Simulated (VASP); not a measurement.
# YbAl2Ge2 (P-3m1) in VASP: further runs, part 2 of 2

VASP 6.6.1. Earlier steps stand in the parts before.

## 3. Single point, PBEsol

This run uses another cell than the first one, of 20.53 Å³/atom.

The input, INCAR:

```
PREC = Accurate
ENCUT = 520
EDIFF = 1E-6
ISMEAR = -1
SIGMA = 0.1
LREAL = F
LASPH = T
NELM = 60
ALGO = Normal
ISIF = 2
LWAVE = F
LCHARG = T
GGA = PS
LELF = T
LVHAR = T
NBANDS = 37
```

The input, KPOINTS:

```
Automatic mesh
0
Gamma
  6 6 4
```

The input, POSCAR:

```
YbAl2Ge2
1.0
    4.1225201035      0.0000000000      0.0000000000
   -2.0612600517      3.5702069770      0.0000000000
    0.0000000000      0.0000000000      6.9734612614
Yb Al Ge
1 2 2
Direct
    0.0000000000      0.0000000000      0.0000000000
    0.3333333333      0.6666666667      0.6323000000
    0.6666666667      0.3333333333      0.3677000000
    0.3333333333      0.6666666667      0.2585000000
    0.6666666667      0.3333333333      0.7415000000
```

Potentials or basis: VASP PAW PBE potentials, release 64 (Yb, Al, Ge_d).

The run is started by

```bash
$ cat potpaw_PBE.64/Yb/POTCAR potpaw_PBE.64/Al/POTCAR potpaw_PBE.64/Ge_d/POTCAR > POTCAR
$ mpirun -np 1 vasp_std > vasp.out
```

OUTCAR:

```text
PREC = Accurate
   ENCUT = 520
   EDIFF = 1E-6
   ISMEAR = -1
   LREAL = F
   LASPH = T
   NELM = 60
   ISIF = 2
   GGA = PS

 ion  position               nearest neighbor table
   1  0.000  0.000  0.000-   4 2.99   5 2.99   5 2.99   4 2.99   5 2.99   4 2.99   2 3.50   3 3.50
                             3 3.50   2 3.50   2 3.50   3 3.50
   2  0.333  0.667  0.632-   5 2.50   5 2.50   5 2.50   4 2.61   3 3.01   3 3.01   3 3.01   1 3.50
                             1 3.50   1 3.50
   3  0.667  0.333  0.368-   4 2.50   4 2.50   4 2.50   5 2.61   2 3.01   2 3.01   2 3.01   1 3.50
                             1 3.50   1 3.50
   4  0.333  0.667  0.258-   3 2.50   3 2.50   3 2.50   2 2.61   1 2.99   1 2.99   1 2.99
   5  0.667  0.333  0.742-   2 2.50   2 2.50   2 2.50   3 2.61   1 2.99   1 2.99   1 2.99

  LATTYP: Found a hexagonal cell.
 ALAT       =     4.1225201035
 C/A-ratio  =     1.6915530031

  Lattice vectors:

 A1 = (   4.1225201035,   0.0000000000,   0.0000000000)
 A2 = (  -2.0612600517,   3.5702069770,   0.0000000000)
 A3 = (   0.0000000000,   0.0000000000,   6.9734612614)

Analysis of symmetry for initial positions (statically):
[... 178 lines left out ...]
 E-fermi :   5.3712     XC(G=0): -10.5086

 val. band max:        5.3647001245   @ k =   0.3333  -0.0000   0.2500
 cond. band min:       5.4223352441   @ k =   0.0000   0.0000   0.0000
 fundamental gap:      0.0576351195
 Fermi energy:         5.3712444841

 k-point     1 :       0.0000    0.0000    0.0000
  band No.  band energies     occupation
      1     -46.2509      2.00000
      2     -18.7595      2.00000
      3     -18.7595      2.00000
      4     -18.7001      2.00000
      5     -18.6837      2.00000
      6     -18.6837      2.00000
[... 949 lines left out ...]
     36      10.5954      0.00000
     37      10.7077      0.00000

------------------------ aborting loop because EDIFF is reached ----------------------------------------

  FORCE on cell =-STRESS in cart. coord.  units (eV):
  Direction    XX          YY          ZZ          XY          YZ          ZX
  --------------------------------------------------------------------------------------
  -------------------------------------------------------------------------------------
  Total        1.0673651      1.0673650     -1.5844995      0.0000000      0.0000000      0.0000000
  in kB       16.6616883     16.6616868    -24.7342139      0.0000000      0.0000000      0.0000000
  external PRESSURE =       2.8630537 kB  Pullay stress =       0.0000000 kB

 VOLUME and BASIS-vectors are now :
 -----------------------------------------------------------------------------
  energy-cutoff  :      520.00
  volume of cell :      102.64
      direct lattice vectors                 reciprocal lattice vectors
     4.122520104  0.000000000  0.000000000     0.242570072  0.140047903  0.000000000
    -2.061260052  3.570206977  0.000000000     0.000000000  0.280095806  0.000000000
     0.000000000  0.000000000  6.973461261     0.000000000  0.000000000  0.143400811

 POSITION                                       TOTAL-FORCE (eV/Angst)
 -----------------------------------------------------------------------------------
      0.00000      0.00000      0.00000        -0.000000      0.000000      0.000000
     -0.00000      2.38014      4.40932        -0.000000      0.000000      0.037269
      2.06126      1.19007      2.56414         0.000000     -0.000000     -0.037269
     -0.00000      2.38014      1.80264         0.000000      0.000000     -0.277824
      2.06126      1.19007      5.17082        -0.000000     -0.000000      0.277824
 -----------------------------------------------------------------------------------
    total drift:                                0.000000     -0.000000      0.000000

  FREE ENERGIE OF THE ION-ELECTRON SYSTEM (eV)
  ---------------------------------------------------
  free  energy   TOTEN  =       -24.1402467701 eV

  energy  without entropy=      -24.0243898134  energy(sigma->0) =      -24.08231829
```

OSZICAR:

```text
N       E                     dE             d eps       ncg     rms          rms(c)
DAV:   1     0.470696366274E+03    0.47070E+03   -0.24118E+04  2570   0.820E+03
DAV:   2     0.747655359939E+02   -0.39593E+03   -0.38094E+03  2388   0.117E+03
[... 41 lines left out ...]
DAV:  44    -0.241418279393E+02   -0.10310E-03   -0.62468E-05  3040   0.210E-01    0.878E-01
DAV:  45    -0.241404034825E+02    0.14245E-02   -0.11926E-03  3070   0.138E+00    0.544E-01
DAV:  46    -0.241402994312E+02    0.10405E-03   -0.35656E-04  3504   0.334E-01    0.294E-01
DAV:  47    -0.241402424816E+02    0.56950E-04   -0.17509E-04  3000   0.406E-01    0.160E-01
DAV:  48    -0.241402503852E+02   -0.79036E-05   -0.10181E-04  3472   0.130E-01    0.132E-01
DAV:  49    -0.241402468509E+02    0.35344E-05   -0.17135E-05  2115   0.114E-01    0.485E-02
DAV:  50    -0.241402467701E+02    0.80707E-07   -0.55042E-06  2296   0.679E-02
   1 F= -.24140247E+02 E0= -.24082318E+02  d E =-.115857E+00
```

Wall time 4 min (1 thread of Intel Xeon Platinum 8488C (Sapphire Rapids), shared host); peak memory 0.29 GiB.

Results:

* Free energy: -24.1402 eV
* Pressure: 0.3 GPa
* Largest force: 0.278 eV/Å
* Band gap on the k mesh: zero (bands 29 and 30 overlap by 0.85 eV)

Forces in eV/Å, atoms in the order of the input:
```
Yb   0.000  0.000  0.000
Al   0.000  0.000  0.037
Al   0.000  0.000 -0.037
Ge   0.000  0.000 -0.278
Ge   0.000  0.000  0.278
```

Stress tensor (GPa, compression positive):
```
 1.67  0.00  0.00
 0.00  1.67  0.00
 0.00  0.00 -2.47
```

Levels at points of the mesh, in eV from the Fermi level:
| k point | band 25 | band 26 | band 27 | band 28 | band 29 | band 30 | band 31 | band 32 | band 33 | band 34 |
| --- | --- | --- | --- | --- | --- | --- | --- | --- | --- | --- |
| (0.00, 0.00, 0.00) | -0.49 | -0.43 | 0.05 | 0.43 | 0.43 | 0.98 | 1.20 | 2.07 | 2.07 | 2.29 |
| (0.50, 0.00, 0.00) | -0.50 | -0.49 | -0.48 | -0.47 | -0.44 | -0.42 | 2.03 | 2.48 | 3.65 | 4.04 |
| (0.00, 0.00, 0.50) | -0.49 | -0.46 | -0.43 | -0.33 | -0.33 | 0.40 | 1.73 | 1.73 | 1.94 | 3.90 |
| (0.50, 0.00, 0.50) | -0.48 | -0.48 | -0.47 | -0.40 | -0.29 | 0.06 | 0.52 | 1.48 | 1.62 | 2.88 |

Caveat: the PAW data sets were made with another functional, which shifts forces and pressure a little; spin-orbit coupling is left out, which moves the levels of the heavy elements. Spin polarisation is off, so any magnetic state and its effect on volume and gap are missing.

The gap in the log of VASP goes by the Fermi energy; the results here count the filled bands.